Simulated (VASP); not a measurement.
# Ta2O5 (C2) in VASP: notebook, part 2 of 3

VASP 6.6.1. Earlier steps stand in the parts before.

### 3 Single point, r2SCAN (atoms displaced along a vibrational mode)

File POSCAR:

```
Ta2O5
1.0
    3.0140615553     -2.5646497160      0.0080547645
    3.0140615553      2.5646497160      0.0080547645
   -2.7406136253      0.0000000000      5.0749196123
Ta O
2 5
Direct
    0.2288519382      0.1542343585      0.2954827629
    0.8457656415      0.7711480618      0.7045172371
    0.6338803761      0.2188149840      0.6489795185
    0.2409064765      0.1070823423      0.9601323260
    0.2743136039      0.7256863961      0.5000000000
    0.8929176577      0.7590935235      0.0398676740
    0.7811850160      0.3661196239      0.3510204815
```

File INCAR.step1:

```
ALGO = Normal
EDIFF = 1E-4
ENCUT = 520
GGA = PE
ISMEAR = 0
LASPH = True
LCHARG = False
LREAL = False
LWAVE = True
NBANDS = 35
NELM = 100
PREC = Accurate
SIGMA = 0.05
```

File INCAR.step2:

```
ALGO = Normal
EDIFF = 1E-7
ENCUT = 520
ISIF = 2
ISMEAR = 0
ISTART = 1
LASPH = True
LCHARG = False
LMIXTAU = True
LREAL = False
LWAVE = False
METAGGA = R2SCAN
NBANDS = 35
NELM = 100
PREC = Accurate
SIGMA = 0.05
```

File KPOINTS:

```
k-points
0
Gamma
  6 6 6
```

Potentials or basis: VASP PAW PBE potentials, release 64 (Ta_pv, O).

The run is started by

```
> cat potpaw_PBE.64/Ta_pv/POTCAR potpaw_PBE.64/O/POTCAR > POTCAR
> cp INCAR.step1 INCAR
> mpirun -np 1 vasp_std > vasp.out
> cp INCAR.step2 INCAR
> mpirun -np 1 vasp_std > vasp.out
```

OUTCAR:

```text
EDIFF = 1E-7
   ENCUT = 520
   ISIF = 2
   ISMEAR = 0
   ISTART = 1
   LASPH = True
   LREAL = False
   METAGGA = R2SCAN
   NELM = 100
   PREC = Accurate

 ion  position               nearest neighbor table
   1  0.229  0.154  0.295-   4 1.89   7 1.92   6 2.00   3 2.05   5 2.14   7 2.34   5 2.34   2 3.08
                             2 3.33   2 3.33   2 3.33
   2  0.846  0.771  0.705-   6 1.89   3 1.92   4 2.00   7 2.05   5 2.14   3 2.34   5 2.34   1 3.08
                             1 3.33   1 3.33   1 3.33
   3  0.634  0.219  0.649-   2 1.92   1 2.05   2 2.34
   4  0.241  0.107  0.960-   1 1.89   2 2.00
   5  0.274  0.726  0.500-   2 2.14   1 2.14   2 2.34   1 2.34
   6  0.893  0.759  0.040-   2 1.89   1 2.00
   7  0.781  0.366  0.351-   1 1.92   2 2.05   1 2.34

  LATTYP: Found a base centered monoclinic cell.
 ALAT       =     6.0281446361
 B/A-ratio  =     0.8508918982
 C/A-ratio  =     0.9567867228
 COS(beta)  =    -0.4728168814

  Lattice vectors:

 A1 = (   3.0140615553,  -2.5646497160,   0.0080547645)
 A2 = (   3.0140615553,   2.5646497160,   0.0080547645)
[... 191 lines left out ...]
 fundamental gap:      2.8491138665
 Fermi energy:         3.1275230556

 k-point     1 :       0.0000    0.0000    0.0000
  band No.  band energies     occupation
      1     -33.2979      2.00000
      2     -33.1586      2.00000
      3     -33.0024      2.00000
      4     -32.9687      2.00000
      5     -32.9192      2.00000
      6     -32.7464      2.00000
[... 901 lines left out ...]
     34      10.1314      0.00000
     35      10.6085      0.00000

 [... further k-points ...]

------------------------ aborting loop because EDIFF is reached ----------------------------------------

  FORCE on cell =-STRESS in cart. coord.  units (eV):
  Direction    XX          YY          ZZ          XY          YZ          ZX
  --------------------------------------------------------------------------------------
  -------------------------------------------------------------------------------------
  Total        0.9310014      0.5094094      0.9150255      0.0000000      0.0000000      0.0310737
  in kB       18.9843287     10.3875194     18.6585595      0.0000000      0.0000000      0.6336340
  external PRESSURE =      16.0101359 kB  Pullay stress =       0.0000000 kB

 VOLUME and BASIS-vectors are now :
 -----------------------------------------------------------------------------
  energy-cutoff  :      520.00
  volume of cell :       78.57
      direct lattice vectors                 reciprocal lattice vectors
     3.014061555 -2.564649716  0.008054765     0.165650051 -0.194958398  0.089456154
     3.014061555  2.564649716  0.008054765     0.165650051  0.194958398  0.089456154
    -2.740613625  0.000000000  5.074919612    -0.000525830  0.000000000  0.196763492

 POSITION                                       TOTAL-FORCE (eV/Angst)
 -----------------------------------------------------------------------------------
      0.34484     -0.19137      1.50264        -0.015414     -0.160567     -0.275604
      2.94267     -0.19137      3.58839         0.015414     -0.160567      0.275604
      0.79147     -1.06450      3.30039         0.036751      0.073624      0.015991
     -1.58249     -0.34321      4.87540         0.212772      0.093699     -0.120285
      1.64375      1.15761      2.54551         0.000000     -0.013512      0.000000
      4.87000     -0.34321      0.21563        -0.212772      0.093699      0.120285
      2.49604     -1.06450      1.79064        -0.036751      0.073624     -0.015991
 -----------------------------------------------------------------------------------
    total drift:                                0.000000     -0.001017      0.000000

  FREE ENERGIE OF THE ION-ELECTRON SYSTEM (eV)
  ---------------------------------------------------
  free  energy   TOTEN  =      -145.7046922165 eV

  energy  without entropy=     -145.7046922165  energy(sigma->0) =     -145.70469222
```

OUTCAR.step1:

```text
EDIFF = 1E-4
   ENCUT = 520
   GGA = PE
   ISMEAR = 0
[... 1158 lines left out ...]
     -1.58249     -0.34321      4.87540         0.501735      0.059665     -0.228277
      1.64375      1.15761      2.54551         0.000000      0.105906      0.000000
      4.87000     -0.34321      0.21563        -0.501735      0.059665      0.228277
      2.49604     -1.06450      1.79064        -0.134545      0.202328     -0.146591
 -----------------------------------------------------------------------------------
    total drift:                                0.000000      0.001794      0.000000

  FREE ENERGIE OF THE ION-ELECTRON SYSTEM (eV)
  ---------------------------------------------------
  free  energy   TOTEN  =       -65.4163668196 eV

  energy  without entropy=      -65.4163668196  energy(sigma->0) =      -65.41636682
```

Wall time 7 min (1 thread of AMD EPYC 9R45 (Zen 5), shared host); peak memory 0.28 GiB.

Results:

```
Free energy            : -145.7047 eV
Pressure               : 1.6 GPa
Largest force          : 0.319 eV/Å
Band gap on the k mesh : 2.85 eV (least direct gap 3.36 eV)
```

Forces on the atoms (eV/Å):
```
Ta  -0.015 -0.161 -0.276
Ta   0.015 -0.161  0.276
O    0.037  0.074  0.016
O    0.213  0.094 -0.120
O    0.000 -0.014  0.000
O   -0.213  0.094  0.120
O   -0.037  0.074 -0.016
```

Caveat: the cell differs from its parent crystal (atoms displaced along a vibrational mode); the PAW data sets were made with another functional, which shifts forces and pressure a little; spin-orbit coupling is left out, which moves the levels of the heavy elements. A k mesh can miss the band edges.

### 4 Single point, r2SCAN (atoms displaced along a vibrational mode)

File POSCAR:

```
Ta2O5
1.0
    3.0140615553     -2.5646497160      0.0080547645
    3.0140615553      2.5646497160      0.0080547645
   -2.7406136253      0.0000000000      5.0749196123
Ta O
2 5
Direct
    0.2304667021      0.1578341108      0.3006043548
    0.8421658892      0.7695332979      0.6993956452
    0.6362640038      0.2248674865      0.6524558046
    0.2543366345      0.0868566229      0.9615735664
    0.2667767192      0.7332232808      0.5000000000
    0.9131433771      0.7456633655      0.0384264336
    0.7751325135      0.3637359962      0.3475441954
```

File INCAR.step1:

```
ALGO = Normal ; EDIFF = 1E-4
ENCUT = 520 ; GGA = PE
ISMEAR = 0 ; LASPH = True
LCHARG = False ; LREAL = False
LWAVE = True ; NBANDS = 35
NELM = 60 ; PREC = Accurate
SIGMA = 0.05
```

File INCAR.step2:

```
ALGO = Normal ; EDIFF = 1E-6
ENCUT = 520 ; ISIF = 2
ISMEAR = 0 ; ISTART = 1
LASPH = True ; LCHARG = False
LMIXTAU = True ; LREAL = False
LWAVE = False ; METAGGA = R2SCAN
NBANDS = 35 ; NELM = 60
PREC = Accurate ; SIGMA = 0.05
```

KPOINTS is that of step 3.

Potentials or basis: VASP PAW PBE potentials, release 64 (Ta_pv, O).

The run is started by

```
> cat potpaw_PBE.64/Ta_pv/POTCAR potpaw_PBE.64/O/POTCAR > POTCAR
> cp INCAR.step1 INCAR
> mpirun -np 1 vasp_std > vasp.out
> cp INCAR.step2 INCAR
> mpirun -np 1 vasp_std > vasp.out
```

OUTCAR:

```text
EDIFF = 1E-6
   ENCUT = 520
   ISIF = 2
   ISMEAR = 0
   ISTART = 1
   LASPH = True
   LREAL = False
   METAGGA = R2SCAN
   NELM = 60
   PREC = Accurate

 ion  position               nearest neighbor table
   1  0.230  0.158  0.301-   4 1.91   7 1.93   6 2.01   3 2.04   5 2.15   5 2.32   7 2.32   2 3.13
                             2 3.29   2 3.29   2 3.30
   2  0.842  0.770  0.699-   6 1.91   3 1.93   4 2.01   7 2.04   5 2.15   5 2.32   3 2.32   1 3.13
                             1 3.29   1 3.29   1 3.30
   3  0.636  0.225  0.652-   2 1.93   1 2.04   2 2.32
   4  0.254  0.087  0.962-   1 1.91   2 2.01
   5  0.267  0.733  0.500-   2 2.15   1 2.15   2 2.32   1 2.32
   6  0.913  0.746  0.038-   2 1.91   1 2.01
   7  0.775  0.364  0.348-   1 1.93   2 2.04   1 2.32

  LATTYP: Found a base centered monoclinic cell.
 ALAT       =     6.0281446361
 B/A-ratio  =     0.8508918982
 C/A-ratio  =     0.9567867228
 COS(beta)  =    -0.4728168814

  Lattice vectors:

 A1 = (   3.0140615553,  -2.5646497160,   0.0080547645)
 A2 = (   3.0140615553,   2.5646497160,   0.0080547645)
 A3 = (  -2.7406136253,   0.0000000000,   5.0749196123)

Analysis of symmetry for initial positions (statically):
=====================================================================
 Subroutine PRICEL returns:
 Original cell was already a primitive cell.

 Routine SETGRP: Setting up the symmetry group for a
 base centered monoclinic supercell.

 Subroutine GETGRP returns: Found  2 space group operations
 (whereof  2 operations were pure point group operations)
 out of a pool of  4 trial point group operations.

The static configuration has the point symmetry C_2 .

Analysis of symmetry for dynamics (positions and initial velocities):
=====================================================================
 Subroutine PRICEL returns:
 Original cell was already a primitive cell.

 Routine SETGRP: Setting up the symmetry group for a
 base centered monoclinic supercell.

 Subroutine GETGRP returns: Found  2 space group operations
 (whereof  2 operations were pure point group operations)
 out of a pool of  4 trial point group operations.

The dynamic configuration has the point symmetry C_2 .

 Subroutine INISYM returns: Found  2 space group operations
 (whereof  2 operations are pure point group operations),
 and found     1 'primitive' translations

----------------------------------------------------------------------------------------

                                     Primitive cell

  volume of cell :      78.5716

  direct lattice vectors                    reciprocal lattice vectors
     3.014061555 -2.564649716  0.008054765     0.165650051 -0.194958398  0.089456154
     3.014061555  2.564649716  0.008054765     0.165650051  0.194958398  0.089456154
    -2.740613625  0.000000000  5.074919612    -0.000525830  0.000000000  0.196763492

  length of vectors
     3.957532072  3.957532072  5.767648751     0.271018671  0.271018671  0.196764194

  position of ions in fractional coordinates (direct lattice)
     0.230466702  0.157834111  0.300604355
     0.842165889  0.769533298  0.699395645
     0.636264004  0.224867487  0.652455805
[... 45 lines left out ...]
  0.333333  0.000000  0.000000      4.000000
  0.500000  0.000000  0.000000      2.000000
  0.166667  0.166667  0.000000      2.000000
  0.333333  0.166667  0.000000      4.000000
[... 16 lines left out ...]
 -0.333333  0.166667  0.166667      4.000000
 -0.166667  0.166667  0.166667      4.000000
 [... further k-points ...]
   k-points           NKPTS =     68   k-points in BZ     NKDIM =     68   number of bands    NBANDS=     35
   number of dos      NEDOS =    301   number of ions     NIONS =      7
   total plane-waves  NPLWV =  43200
   dimension x,y,z NGX =    30 NGY =   30 NGZ =   48
   dimension x,y,z NGXF=    60 NGYF=   60 NGZF=   96
   ions per type =               2   5
   NGX,Y,Z   is equivalent  to a cutoff of  12.60, 12.60, 13.84 a.u.
   NGXF,Y,Z  is equivalent  to a cutoff of  25.20, 25.20, 27.67 a.u.
 SYSTEM =  unknown system
   PREC   = accura    normal or accurate (medium, high low for compatibility)
   ISTART =      1    job   : 0-new  1-cont  2-samecut
   ICHARG =      0    charge: 1-file 2-atom 10-const
   ISPIN  =      1    spin polarized calculation?
   LNONCOLLINEAR =      F non collinear calculations
   LSORBIT =      F    spin-orbit coupling
   LASPH  =      T    aspherical Exc in radial PAW
   ENCUT  =  520.0 eV  38.22 Ry    6.18 a.u.   7.36  7.36 10.72*2*pi/ulx,y,z
   NELM   =     60;   NELMIN=  2; NELMDL=  0     # of ELM steps
   EDIFF  = 0.1E-05   stopping-criterion for ELM
   LREAL  =      F    real-space projection
   EDIFFG = 0.1E-04   stopping-criterion for IOM
   NSW    =      0    number of steps for IOM
   IBRION =     -1    ionic relax: 0-MD 1-quasi-New 2-CG
   NFREE  =      0    steps in history (QN), initial steepest desc. (CG)
   ISIF   =      2    stress and relaxation
   ISYM   =      2    0-nonsym 1-usesym 2-fastsym
   POTIM  = 0.5000    time-step for ionic-motion
   TEBEG  =    0.0;   TEEND  =   0.0 temperature during run
   PSTRESS=    0.0 pullay stress
   NELECT =      52.0000    total number of electrons
   NUPDOWN=      -1.0000    fix difference up-down
   EMIN   =  10.00;   EMAX   =-10.00  energy-range for DOS
   EFERMI =   0.00;   METHOD = LEGACY
   ISMEAR =     0;   SIGMA  =   0.05  broadening in eV -4-tet -1-fermi 0-gaus
   EFERMI_NEDOS =   21; number of points for ismear=-14 and -15
   IALGO  =     38    algorithm
   IMIX   =      4    mixing-type and parameters
     AMIX     =   0.40;   BMIX     =  1.00
     AMIX_MAG =   1.60;   BMIX_MAG =  1.00
  volume/ion in A,a.u.               =      11.22        75.75
  Fermi-wavevector in a.u.,A,eV,Ry     =   1.426661  2.695998 27.692768  2.035361
  Thomas-Fermi vector in A             =   2.546914
   LORBIT       =      0    0 simple, 1 ext, 2 COOP (PROOUT), +10 PAW based schemes
   METAGGA = R2SCAN    functional components
   LHFCALC =     F    Hartree Fock is set to
   AEXX    =    0.0000 exact exchange contribution
   IVDW    =     0    specifies the selected vdW correction
   LEPSILON=     F    determine dielectric tensor
   LRPA    =     F    only Hartree local field effects (RPA)
 non-spin polarized calculation
 Gauss-broadening in eV      SIGMA  =   0.05
  energy-cutoff  :      520.00
  volume of cell :       78.57
 maximum number of plane-waves:      2136
 NGX is ok and might be reduce to    30
   NGX = 15   NGY = 15   NGZ = 21

 number of electron      51.9999992 magnetization

 Free energy of the ion-electron system (eV)
  ---------------------------------------------------
  ext. energy  EPLUGINS =         0.00000000
  ---------------------------------------------------
  free energy    TOTEN  =      -145.59506493 eV

  energy without entropy =     -145.59506493  energy(sigma->0) =     -145.59506493

 E-fermi :   3.1930     XC(G=0): -12.1137

 val. band max:        2.9069658480   @ k =   0.5000   0.5000   0.5000
 cond. band min:       5.6121197083   @ k =   0.5000   0.0000   0.0000
 fundamental gap:      2.7051538603
 Fermi energy:         3.1930355016

 k-point     1 :       0.0000    0.0000    0.0000
  band No.  band energies     occupation
      1     -33.2963      2.00000
      2     -33.2263      2.00000
      3     -33.0544      2.00000
      4     -33.0019      2.00000
      5     -32.9745      2.00000
      6     -32.7926      2.00000
[... 901 lines left out ...]
     34      10.0607      0.00000
     35      10.5304      0.00000

 [... further k-points ...]

------------------------ aborting loop because EDIFF is reached ----------------------------------------

  FORCE on cell =-STRESS in cart. coord.  units (eV):
  Direction    XX          YY          ZZ          XY          YZ          ZX
  --------------------------------------------------------------------------------------
  -------------------------------------------------------------------------------------
  Total        1.1358196     -0.1753891     -0.4694570      0.0000000      0.0000000      0.0416045
  in kB       23.1608398     -3.5764113     -9.5728399      0.0000000      0.0000000      0.8483704
  external PRESSURE =       3.3371962 kB  Pullay stress =       0.0000000 kB

 VOLUME and BASIS-vectors are now :
 -----------------------------------------------------------------------------
  energy-cutoff  :      520.00
  volume of cell :       78.57
      direct lattice vectors                 reciprocal lattice vectors
     3.014061555 -2.564649716  0.008054765     0.165650051 -0.194958398  0.089456154
     3.014061555  2.564649716  0.008054765     0.165650051  0.194958398  0.089456154
    -2.740613625  0.000000000  5.074919612    -0.000525830  0.000000000  0.196763492

 POSITION                                       TOTAL-FORCE (eV/Angst)
 -----------------------------------------------------------------------------------
      0.34652     -0.18628      1.52867        -0.076295     -0.378119     -1.467583
      2.94099     -0.18628      3.56236         0.076295     -0.378119      1.467583
      0.80737     -1.05509      3.31810        -0.046795      0.031051     -0.073240
     -1.60692     -0.42953      4.88266         0.273640      0.419669     -0.121102
      1.64375      1.19627      2.54551        -0.000000     -0.145202     -0.000000
      4.89443     -0.42953      0.20837        -0.273640      0.419669      0.121102
      2.48014     -1.05509      1.77293         0.046795      0.031051      0.073240
 -----------------------------------------------------------------------------------
    total drift:                                0.000000     -0.000535     -0.000000

  FREE ENERGIE OF THE ION-ELECTRON SYSTEM (eV)
  ---------------------------------------------------
  free  energy   TOTEN  =      -145.5950649306 eV

  energy  without entropy=     -145.5950649306  energy(sigma->0) =     -145.59506493
```

Run time: 6.6 min. Hardware: 1 thread of AMD EPYC 9R45 (Zen 5), shared host; peak memory 0.28 GiB.

What came out:

```
Free energy            : -145.5951 eV
Pressure               : 0.3 GPa
Largest force          : 1.517 eV/Å
Band gap on the k mesh : 2.71 eV (least direct gap 2.96 eV)
```

Forces on the atoms (eV/Å):
```
Ta  -0.076 -0.378 -1.468
Ta   0.076 -0.378  1.468
O   -0.047  0.031 -0.073
O    0.274  0.420 -0.121
O    0.000 -0.145  0.000
O   -0.274  0.420  0.121
O    0.047  0.031  0.073
```

Levels at points of the mesh, in eV from the valence-band top:
```csv
k point,band 23,band 24,band 25,band 26,band 27,band 28,band 29,band 30
"(0.00, 0.00, 0.00)",-1.67,-1.53,-0.81,-0.12,3.91,4.19,4.41,5.13
"(0.50, 0.00, 0.00)",-1.67,-1.17,-0.61,-0.45,2.71,4.10,4.24,5.04
"(0.50, 0.50, 0.00)",-1.55,-0.79,-0.44,-0.06,2.90,3.24,4.46,5.15
"(0.00, 0.00, 0.50)",-1.96,-1.30,-1.04,-0.38,4.27,4.40,4.55,4.85
"(0.50, 0.00, 0.50)",-1.73,-1.34,-1.19,-0.25,3.35,4.01,4.50,5.22
"(0.50, 0.50, 0.50)",-1.84,-0.84,-0.71,0.00,3.11,3.67,3.69,4.72
```

Caveat: the cell differs from its parent crystal (atoms displaced along a vibrational mode); the PAW data sets were made with another functional, which shifts forces and pressure a little; spin-orbit coupling is left out, which moves the levels of the heavy elements. A k mesh can miss the band edges.

(Continued in part 3 of 3.)
